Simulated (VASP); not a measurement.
# Which native defect does GaS form most easily?, part 15 of 17

Aim: formation energies of the vacancies and antisites of GaS, in the two limits of its composition. The start is a cell from a database of measured crystal structures.

VASP 6.6.1, plane waves and PAW; the level of theory is named at each step.

So far, formation energy of the neutral defect (eV): step 13 (energies of this defect, 31 atoms, defect vacancy, element …) 3.34; step 17 (Ga16S15, element S, defect S vacancy) 2.73.

### 21. Going on with the relaxation, 32 atoms, spin collinear, charge 2

Level of this step: PBE, spin-polarised, with small moments to start from; plane waves and PAW (Ga, S) (VASP).

This cell carries charge +2, set by NELECT and balanced by a uniform background.

Contents of INCAR:

```
SYSTEM = Ga17S15
PREC = Normal
ENCUT = 300
EDIFF = 1E-05
NELM = 120
ISMEAR = 0
SIGMA = 0.05
LREAL = Auto
ALGO = Fast
GGA = PE
NELECT = 139
ISPIN = 2
MAGMOM = 0 0 0 0 0.6 0.6 0.6 0 0 0 0 0 0 0 0 0 0.6 0 0 0 0 0 0 0 0 0 0 0 0 0 0 0
LORBIT = 11
LWAVE = True
LCHARG = .FALSE.
NCORE = 8
IBRION = 2
NSW = 50
ISIF = 2
EDIFFG = -0.03
POTIM = 0.25
MAXMIX = 40
ISYM = 0
```

Contents of POSCAR:

```
Ga17S15
1.0
    7.2862163590      0.0000000000      0.0000000000
   -3.6431081796      6.3100484646      0.0000000000
    0.0000000000      0.0000000000     17.0378239567
Ga S
17 15
Direct
    0.3333515598      0.1663708439      0.8021686559
    0.3295176651      0.6648696052      0.7989500808
    0.8350392418      0.1702048758      0.7990477761
    0.8356537401      0.6644486363      0.7989317775
    0.1519006467      0.3515780131      0.3429637988
    0.1491005337      0.7990272344      0.3422655317
    0.6998205550      0.3498169554      0.3432679674
    0.6660166069      0.8335041214      0.3454159302
    0.3334985483      0.1665922049      0.6585457106
    0.3326037518      0.6664768381      0.6513882245
    0.8339192017      0.1676616637      0.6514818118
    0.8340271617      0.6662259949      0.6514044951
    0.1637620670      0.3357536790      0.1957629887
    0.1646375379      0.8295032312      0.1955106187
    0.6709712637      0.3363776694      0.1961755098
    0.6663752707      0.8336584584      0.1993955953
    0.3333223705      0.1649590592      0.4413108509
    0.3358606444      0.6675768588      0.4143870912
    0.8303098516      0.1648666426      0.4146937761
    0.8321699754      0.6679174878      0.4146191583
    0.1654233272      0.3344975627      0.8625079932
    0.1653135166      0.8304112021      0.8628468575
    0.6695508667      0.3346610636      0.8626654010
    0.6665954649      0.8332298258      0.8573296871
    0.3321258002      0.1667451556      0.1386168461
    0.3366472484      0.6687129449      0.1343886797
    0.8328938597      0.1632574470      0.1342819661
    0.8323771525      0.6701146193      0.1340621471
    0.1709116713      0.3289938521      0.5882018133
    0.1712264580      0.8422790132      0.5878613858
    0.6581230984      0.3289638639      0.5879529065
    0.6668262524      0.8331718263      0.5908123973
```

Contents of KPOINTS:

```
Automatic mesh
0
Gamma
2 2 1
0 0 0
```

Potentials, in the order of the species: Ga and S (PBE family, release 64).

Started as:

```
mpirun -np 8 vasp_std
```

Output:

```text
[... set-up lines as in an earlier step ...]
 entering main loop
       N       E                     dE             d eps       ncg     rms          rms(c)
DAV:   1     0.575107333578E+03    0.57511E+03   -0.39601E+04  1416   0.847E+02
DAV:   2    -0.659504398536E+02   -0.64106E+03   -0.61740E+03  1726   0.184E+02
DAV:   3    -0.133319990528E+03   -0.67370E+02   -0.66396E+02  1664   0.640E+01
DAV:   4    -0.135933391264E+03   -0.26134E+01   -0.25949E+01  1808   0.134E+01
DAV:   5    -0.136013805620E+03   -0.80414E-01   -0.80246E-01  1745   0.238E+00BRMIX: very serious problems
 the old and the new charge density differ
 old charge density:   141.00000 new  139.00000
    0.252E+01
RMM:   6    -0.132416064941E+03    0.35977E+01   -0.69155E+00  1392   0.518E+00    0.160E+01
RMM:   7    -0.132644922043E+03   -0.22886E+00   -0.77207E+00  1401   0.520E+00    0.457E+00
RMM:   8    -0.132245456194E+03    0.39947E+00   -0.13689E+00  1392   0.276E+00    0.185E+00
RMM:   9    -0.132241423471E+03    0.40327E-02   -0.24683E-01  1394   0.122E+00    0.731E-01
[...]
9 F= -.13231557E+03 E0= -.13231070E+03  d E =-.200155E-01  mag=     0.4953
  10 F= -.13233990E+03 E0= -.13233507E+03  d E =-.443473E-01  mag=     0.4902
  11 F= -.13235717E+03 E0= -.13235236E+03  d E =-.616213E-01  mag=     0.4950
  12 F= -.13235771E+03 E0= -.13235289E+03  d E =-.621577E-01  mag=     0.4987
  13 F= -.13237164E+03 E0= -.13236683E+03  d E =-.139368E-01  mag=     0.4948
  14 F= -.13238351E+03 E0= -.13237870E+03  d E =-.258057E-01  mag=     0.4939
  15 F= -.13238708E+03 E0= -.13238226E+03  d E =-.356389E-02  mag=     0.5016
  16 F= -.13238892E+03 E0= -.13238410E+03  d E =-.541118E-02  mag=     0.5002
  17 F= -.13239062E+03 E0= -.13238580E+03  d E =-.169437E-02  mag=     0.4977
  18 F= -.13239169E+03 E0= -.13238687E+03  d E =-.276840E-02  mag=     0.5000
  19 F= -.13239171E+03 E0= -.13238689E+03  d E =-.278846E-02  mag=     0.4991
  20 F= -.13239171E+03 E0= -.13238689E+03  d E =-.278520E-02  mag=     0.4996
  21 F= -.13239171E+03 E0= -.13238689E+03  d E =-.278884E-02  mag=     0.4993
  22 F= -.13239217E+03 E0= -.13238734E+03  d E =-.452364E-03  mag=     0.4992
 trial-energy change:   -0.000452  1 .order   -0.000461   -0.000616   -0.000306
 step:   5.0427(harm=  5.0427)  dis= 0.00564  next Energy=  -132.392327 (dE=-0.613E-03)
 reached required accuracy - stopping structural energy minimisation
 writing wavefunctions
```

Elapsed: 3.7 min, on 8 MPI ranks of Intel Xeon Platinum 8259CL at 2.50GHz (Skylake/Cascade Lake), shared host; peak memory 1.2 GiB; 29 min of CPU time.

Parts of OUTCAR (step 21):

```text
  Total      -11.6630725    -11.6572655    -16.5243084      0.0027713      0.0130926     -0.0194185
  in kB      -23.8547392    -23.8428621    -33.7975321      0.0056682      0.0267786     -0.0397171
  external PRESSURE =     -27.1650445 kB  Pullay stress =       0.0000000 kB

 POSITION                                       TOTAL-FORCE (eV/Angst)
 -----------------------------------------------------------------------------------
      1.82219      1.05159     13.72812         0.001101      0.000213      0.017202
     -0.02023      4.19397     13.60555         0.000514      0.000507      0.000837
      5.46590      1.07602     13.60531        -0.000564     -0.001954      0.001387
      3.66513      4.19456     13.60572        -0.000080     -0.000561      0.001733
     -0.07226      2.14540      5.83472         0.006774      0.003325     -0.011793
     -1.82362      5.17405      5.83225         0.002929      0.007044     -0.011203
      3.71535      2.14739      5.83349        -0.007391     -0.000310     -0.004189
      1.81978      5.25973      5.85005        -0.002454     -0.000740     -0.012632
      1.82237      1.05241     11.28063         0.002398      0.000143      0.026691
      0.01625      4.21453     11.09923         0.002435      0.002890     -0.005607
      5.46563      1.03434     11.09932        -0.001010     -0.003360     -0.004083
      3.62935      4.21480     11.10000        -0.002148      0.001880     -0.006865
      0.00578      2.10188      3.31614        -0.001518     -0.003142     -0.003301
     -1.82444      5.26721      3.31434         0.001805      0.003244     -0.000071
[...]
-----------------------------------------------------------------------------------
    total drift:                                0.003075      0.000794     -0.007967

  FREE ENERGIE OF THE ION-ELECTRON SYSTEM (eV)
  ---------------------------------------------------
  free  energy   TOTEN  =      -132.3921661569 eV

  energy  without entropy=     -132.3825195642  energy(sigma->0) =     -132.38734286

 magnetization (x)
# of ion       s       p       d       tot
------------------------------------------
    1       -0.000  -0.000  -0.000  -0.000
    2        0.001   0.001   0.000   0.002
    3        0.001   0.001   0.000   0.002
    4        0.001   0.001   0.000   0.002
    5        0.008   0.042   0.001   0.050
    6        0.007   0.041   0.001   0.049
    7        0.008   0.042   0.001   0.050
    8        0.000   0.000   0.000   0.001
    9        0.000  -0.000  -0.000  -0.000
   10       -0.000   0.001   0.000   0.001
   11       -0.000   0.001   0.000   0.001
   12       -0.000   0.001   0.000   0.001
   13        0.003   0.007   0.001   0.011
[...]
--------------------------------------------------
tot          0.037   0.251   0.011   0.299

[... 3 parts as in an earlier step ...]

[... 1 further part left out ...]
[key lines of the parts left out:]
E-fermi :   1.6059
```

The steps of the relaxation:

```
step  energy less that of the first step (eV)  largest force (eV/Å)
   1                                   0.0000                0.2719
   2                                  -0.0082                0.2828
   3                                  -0.0190                0.3113
   4                                  -0.0276                0.3163
   5                                  -0.0477                0.3305
   6                                  -0.0577                0.4630
   7                                  -0.0592                0.3740
   8                                  -0.0644                0.3707
   9                                  -0.0792                0.3674
  10                                  -0.1035                0.3573
  11                                  -0.1208                0.3778
  12                                  -0.1213                0.3591
  13                                  -0.1353                0.2531
  14                                  -0.1471                0.1112
  15                                  -0.1507                0.0712
  16                                  -0.1525                0.0679
  17                                  -0.1542                0.0461
  18                                  -0.1553                0.0456
  19                                  -0.1553                0.0379
  20                                  -0.1553                0.0437
  21                                  -0.1553                0.0385
  22                                  -0.1558                0.0288
```

The atoms that moved most (Å):

```csv
atom,dx,dy,dz,length
Ga17,-0.007,0.004,0.396,0.397
Ga6,0.001,0.132,0.001,0.132
Ga5,0.102,-0.073,-0.009,0.126
Ga7,-0.109,-0.060,-0.015,0.126
S25,0.008,0.002,-0.098,0.098
S19,0.015,0.007,-0.089,0.090
S20,0.007,-0.003,-0.087,0.087
S18,-0.013,-0.002,-0.083,0.084
```

Final coordinates:

```xyz
32
Lattice="7.2862 0.0000 0.0000 -3.6431 6.3100 0.0000 0.0000 0.0000 17.0378" Properties=species:S:1:pos:R:3 pbc="T T T"
Ga    1.8222    1.0516   13.7281
Ga   -0.0202    4.1940   13.6056
Ga    5.4659    1.0760   13.6053
Ga    3.6651    4.1946   13.6057
Ga   -0.0723    2.1454    5.8347
Ga   -1.8236    5.1740    5.8323
Ga    3.7153    2.1474    5.8335
Ga    1.8198    5.2597    5.8501
Ga    1.8224    1.0524   11.2806
Ga    0.0162    4.2145   11.0992
Ga    5.4656    1.0343   11.0993
Ga    3.6294    4.2148   11.1000
Ga    0.0058    2.1019    3.3161
Ga   -1.8244    5.2672    3.3143
Ga    3.6346    2.1019    3.3160
Ga    1.8190    5.2611    3.3824
Ga    1.8206    1.0444    7.9154
S     0.0023    4.2108    6.9771
S     5.4639    1.0477    6.9769
S     3.6373    4.2114    6.9776
S    -0.0215    2.1162   14.7124
S    -1.8205    5.2322   14.7117
S     3.6666    2.1162   14.7113
S     1.8224    5.2580   14.6124
S     1.8206    1.0539    2.2639
S     0.0068    4.2139    2.2885
S     5.4622    1.0446    2.2898
S     3.6308    4.2130    2.2880
S     0.0682    2.0638   10.0157
S    -1.8203    5.3366   10.0169
S     3.5769    2.0645   10.0167
S     1.8229    5.2580   10.0143
```

The run ended after 22 ionic steps, 0.156 eV below its first step, once the forces on the free atoms met EDIFFG = -0.03.

Ga left its start by 1.33 Å, and its nearest neighbours now lie at 2.91, 2.92 and 2.92 Å.

Levels at the Fermi energy are partly filled: the carrier is shared among close levels or spread over a band.

### 22. One level near or in the gap, charge 2, defect Ga on the S site

Contents of INCAR:

```
SYSTEM = Ga17S15
PREC = Normal
ENCUT = 300
EDIFF = 1E-05
NELM = 120
ISMEAR = 0
SIGMA = 0.05
LREAL = Auto
ALGO = Fast
GGA = PE
NELECT = 139
ISPIN = 2
MAGMOM = 0 0 0 0 0.6 0.6 0.6 0 0 0 0 0 0 0 0 0 0.6 0 0 0 0 0 0 0 0 0 0 0 0 0 0 0
LWAVE = .FALSE.
LCHARG = .FALSE.
ISYM = 0
ISTART = 1
LPARD = .TRUE.
IBAND = 70
KPUSE = 1
LSEPB = .FALSE.
LSEPK = .FALSE.
NBANDS = 87
```

Contents of POSCAR:

```
Ga17S15
1.0
    7.2862163590      0.0000000000      0.0000000000
   -3.6431081796      6.3100484646      0.0000000000
    0.0000000000      0.0000000000     17.0378239567
Ga S
17 15
Direct
    0.3334135551      0.1666531914      0.8057437409
    0.3295484655      0.6646489443      0.7985500278
    0.8354318814      0.1705242070      0.7985358002
    0.8353944680      0.6647434218      0.7985595838
    0.1600813510      0.3399971403      0.3424566628
    0.1597009152      0.8199699071      0.3423120159
    0.6800712258      0.3403133421      0.3423848074
    0.6665307653      0.8335482464      0.3433567996
    0.3335035179      0.1667833822      0.6620932249
    0.3361837900      0.6679079153      0.6514464667
    0.8320923999      0.1639190680      0.6514514607
    0.8320873904      0.6679500418      0.6514918960
    0.1673431324      0.3331007464      0.1946340944
    0.1669711063      0.8347333535      0.1945282196
    0.6653881077      0.3331105934      0.1946252938
    0.6665306577      0.8337679786      0.1985229925
    0.3326249354      0.1655179704      0.4645810135
    0.3339739725      0.6673136629      0.4095037868
    0.8329129061      0.1660377998      0.4094940590
    0.8329028913      0.6674076121      0.4095346197
    0.1647271480      0.3353660312      0.8635144858
    0.1647426734      0.8291825237      0.8634730219
    0.6709099437      0.3353620092      0.8634491164
    0.6667565330      0.8332819799      0.8576418769
    0.3333845900      0.1670224351      0.1328759392
    0.3348304825      0.6678049666      0.1343176677
    0.8324374150      0.1655456863      0.1343938019
    0.8321496264      0.6676698096      0.1342895896
    0.1728937252      0.3270684562      0.5878511199
    0.1730358627      0.8457352450      0.5879238247
    0.6545026675      0.3271690500      0.5879084736
    0.6668148078      0.8332717322      0.5877699464
```

KPOINTS is that of step 21.

The run starts from files that an earlier step left in the folder.

Started as:

```
mpirun -np 8 vasp_std
```

Output:

```text
[banner, memory and clock lines left out]
 LDA part: xc-table for (Slater+PW92), standard interpolation
|                                                                             |
|           W    W    AA    RRRRR   N    N  II  N    N   GGGG   !!!           |
|           W    W   A  A   R    R  NN   N  II  NN   N  G    G  !!!           |
|           W    W  A    A  R    R  N N  N  II  N N  N  G       !!!           |
|           W WW W  AAAAAA  RRRRR   N  N N  II  N  N N  G  GGG   !            |
|           WW  WW  A    A  R   R   N   NN  II  N   NN  G    G                |
|           W    W  A    A  R    R  N    N  II  N    N   GGGG   !!!           |
|                                                                             |
|     The number of bands has been changed from the values supplied in        |
|     The orbitals not found in the WAVECAR file will be initialized with     |
|     random numbers, which is usually adequate. For correlated               |
|     calculations, however, you should redo the groundstate calculation.     |
|     I found NBANDS = 87. Now, NBANDS = 88.                                  |
|                                                                             |

 found WAVECAR, reading the header
  number of bands has changed, file:    87 present:    88
  trying to continue reading WAVECAR, but it might fail
 POSCAR, INCAR and KPOINTS ok, starting setup
 FFT: planning ... GRIDC
 FFT: planning ... GRID_SOFT
 FFT: planning ... GRID
 reading WAVECAR
 random initialization beyond band           87
 the WAVECAR file was read successfully
Calculating partial charge density.
NBMOD not found, set to   1
Use   1 KPOINTS:           1

[... 4 parts as in an earlier step ...]
```

Elapsed: 4 s, on 8 MPI ranks.

Parts of OUTCAR (step 22):

```text
NELECT = 139

 ion  position               nearest neighbor table
   1  0.333  0.167  0.806-  21 2.35  23 2.35  22 2.35   9 2.45
   2  0.330  0.665  0.799-  24 2.35  22 2.35  21 2.35  10 2.51
   3  0.835  0.171  0.799-  23 2.35  24 2.35  21 2.35  11 2.51
   4  0.835  0.665  0.799-  24 2.35  23 2.35  22 2.35  12 2.51
   5  0.160  0.340  0.342-  19 2.36  18 2.36  13 2.52  17 3.02
   6  0.160  0.820  0.342-  20 2.36  18 2.36  14 2.52  17 3.02
   7  0.680  0.340  0.342-  19 2.36  20 2.36  15 2.52  17 3.02
   8  0.667  0.834  0.343-  19 2.38  18 2.38  20 2.38  16 2.47
   9  0.334  0.167  0.662-  29 2.39  31 2.39  30 2.39   1 2.45
  10  0.336  0.668  0.651-  32 2.35  29 2.41  30 2.41   2 2.51
  11  0.832  0.164  0.651-  32 2.35  31 2.41  29 2.41   3 2.51
  12  0.832  0.668  0.651-  32 2.35  31 2.41  30 2.41   4 2.51
  13  0.167  0.333  0.195-  25 2.35  26 2.35  27 2.35   5 2.52
  14  0.167  0.835  0.195-  25 2.35  26 2.35  28 2.35   6 2.52
  15  0.665  0.333  0.195-  25 2.34  27 2.35  28 2.35   7 2.52
  16  0.667  0.834  0.199-  27 2.36  26 2.36  28 2.36   8 2.47
  17  0.333  0.166  0.465-  30 2.91  29 2.92  31 2.92   6 3.02   5 3.02   7 3.02
  18  0.334  0.667  0.410-   6 2.36   5 2.36   8 2.38
  19  0.833  0.166  0.409-   5 2.36   7 2.36   8 2.38
  20  0.833  0.667  0.410-   6 2.36   7 2.36   8 2.38
  21  0.165  0.335  0.864-   1 2.35   2 2.35   3 2.35
  22  0.165  0.829  0.863-   1 2.35   4 2.35   2 2.35
  23  0.671  0.335  0.863-   1 2.35   4 2.35   3 2.35
  24  0.667  0.833  0.858-   4 2.35   2 2.35   3 2.35
  25  0.333  0.167  0.133-  15 2.34  13 2.35  14 2.35
[...]
31  0.655  0.327  0.588-   9 2.39  12 2.41  11 2.41  17 2.92
  32  0.667  0.833  0.588-  10 2.35  11 2.35  12 2.35

[... 5 parts as in an earlier step ...]

[... 1 further part left out ...]
```

Partial charge density in the ac plane at fractional y = 0.167, through the centre, with atoms of Ga and S within 0.45 Å of it. It is the smooth field of the valence electrons, not physical close to the nuclei.

Values in units of 1e-2 Å⁻³, 13 rows by 16 columns, each cell a mean:
```
0.1 0.1 0.1 0.1 0.1 0.0 0.1 0.1 0.1 0.1 0.1 0.0 0.0 0.0 0.0 0.0
0.1 0.1 0.1 0.1 0.1 0.1 0.1 0.1 0.1 0.1 0.1 0.1 0.0 0.0 0.0 0.1
0.1 0.1 0.0 0.0 0.0 0.0 0.0 0.0 0.0 0.1 0.1 0.2 0.4 0.3 0.4 0.3
0.2 0.1 0.0 0.1 0.2 0.2 0.2 0.1 0.0 0.0 0.2 0.5 1.1 1.3 1.1 0.6
0.0 0.0 0.0 0.0 0.0 0.0 0.0 0.0 0.0 0.0 0.0 0.1 0.2 0.1 0.2 0.1
0.1 0.2 0.1 0.2 0.7 1.1 0.7 0.2 0.1 0.2 0.2 0.1 0.1 0.2 0.1 0.0
0.0 0.1 0.4 2.1 3.8 4.3 3.9 2.3 0.6 0.1 0.0 0.0 0.2 0.3 0.2 0.0
0.2 0.2 0.3 0.5 0.5 0.4 0.5 0.5 0.3 0.2 0.2 0.2 0.5 0.7 0.5 0.2
0.4 0.7 1.0 1.0 0.8 0.8 0.8 0.9 1.0 0.7 0.4 0.2 0.2 0.3 0.2 0.2
0.1 0.1 0.1 0.1 0.1 0.2 0.1 0.1 0.1 0.1 0.1 0.1 0.1 0.0 0.0 0.1
0.0 0.1 0.0 0.0 0.3 0.5 0.3 0.0 0.0 0.1 0.0 0.3 1.6 2.8 1.8 0.4
0.1 0.0 0.0 0.0 0.1 0.1 0.1 0.0 0.0 0.0 0.1 0.2 0.9 1.2 0.9 0.3
0.0 0.0 0.0 0.0 0.0 0.0 0.0 0.0 0.0 0.0 0.0 0.1 0.2 0.3 0.2 0.1
```
Columns run along a (7.3 Å), rows up along c (17.0 Å). Atoms in or near the plane, at fractional coordinates: Ga at (0.33, 0.81), Ga at (0.84, 0.80), Ga at (0.33, 0.66), Ga at (0.83, 0.65), Ga at (0.33, 0.46), S at (0.83, 0.41), S at (0.33, 0.13), S at (0.83, 0.13).

### 23. Energies of this defect, 32 atoms, defect substitution, element S

This step: point defect, PBE; plane waves and PAW (VASP 6.6.1).

Derived from the runs above.

E_f is E(defect cell) less E(perfect cell), corrected for the atoms exchanged with their references. For charge q, q times the Fermi level (the perfect cell's valence-band top plus E_F) and an image-charge term are added.

References, in eV an atom: Ga -2.908 (crystal Cmce) and S -4.111 (S8 molecule). They were run at the supercell's cutoff and functional, without U, and count both elements from their own phases.

Atoms lie up to 1.36 Å apart between the charge states, so they relaxed to different structures, or to copies of one under the host's symmetry, and each may be only a local minimum.

By charge state:

```csv
charge,"formation energy, Fermi level at the valence-band top (eV)",of which image charge (eV),shift of the far core potentials (eV),moment (μB),largest move from the displaced start (Å)
0,3.355,0.000,-0.158,0.50,0.14
+2,2.396,0.494,0.053,0.50,1.32
```

The image-charge term is the point-charge Madelung energy over a dielectric constant of 7.86 (electrons and ions), scaled by 1 − (1 − 1/ε)/3. The potential shift aligns the single-particle levels and is not added to the energies; levels within 0.4 eV of an edge, or in cells whose shift exceeds 0.2 eV, are left out, since at this cell size they may be band states; some may be the defect's own. The shift reaches 0.16 eV here; since it is left out, levels between charges can be wrong by as much, and with them the order of the charges.

Levels between neighbouring charges run, above the valence-band top: (+2/0) at 0.48 eV. The gap of the perfect cell on its mesh is 1.87 eV; a level outside it means that one of its two charges is never the lower one for a Fermi level in the gap. Charges between those run are missing, so a level across them need not be a real transition.

[end of part 15 of 17]

[Lines on the potential files, build, host, timing and source positions are cut from VASP's logs without a mark.]

[Logs are printed without paths, hosts, clocks, repeated set-up lines and the standing remarks that a program may print on its own settings, such as how far it seeks lower states.]

[Hosts, paths, dates, database ids (printed as entryN), source tags and the programs' standing remarks are cut or masked in the printed files.]

[In band tables of VASP the shares of atoms and orbitals are scaled to a sum of 1 inside the atoms' spheres.]

[Runs that stopped without an error message from VASP are left out.]
